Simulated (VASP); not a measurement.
Shape and ions are relaxed at each volume.

Here is the system:

```cif
data_O2Zn2
_chemical_formula_sum 'Zn2 O2'
_space_group_name_H-M_alt 'P 1'
_space_group_IT_number 1
_cell_length_a 3.24595
_cell_length_b 3.24595
_cell_length_c 5.21355
_cell_angle_alpha 90.000
_cell_angle_beta 90.000
_cell_angle_gamma 120.000
loop_
_space_group_symop_operation_xyz
  'x, y, z'
loop_
_atom_site_label
_atom_site_type_symbol
_atom_site_fract_x
_atom_site_fract_y
_atom_site_fract_z
_atom_site_occupancy
Zn1 Zn 0.66667 0.33333 0.49974 1
Zn2 Zn 0.33333 0.66667 0.99974 1
O1 O 0.66667 0.33333 0.88226 1
O2 O 0.33333 0.66667 0.38226 1
```

Computed with MS2 meta-GGA, VASP's PBE PAW potentials (set 64) (plane waves; VASP). Numerical set-up: 520 eV cut-off, 8×8×4 Γ-centred mesh, Gaussian smearing of 0.050 eV, potentials Zn O.

### Question
Give the energy at these volumes per atom, relative to the lowest: 11.19, 11.55, 11.90, 12.26, 12.62 Å³.

### Answer
19.6, 4.4, 0.0, 4.6, 17.8 meV/atom. A third-order Birch-Murnaghan fit gives B0 = 140 GPa. Scatter in the five energies leaves its pressure derivative poorly determined.

Measured: bulk modulus 143 GPa (computed value off by -2.3 %), as given by Cormac Toher et al., Physical Review Materials (2017), arXiv:1611.05714. The calculation is for a static lattice, while the measured bulk modulus holds thermal and zero-point effects. These usually soften a crystal, so they don't explain why the computed value is the lower one.

The compound is ZnO in the wurtzite structure. It was relaxed first.
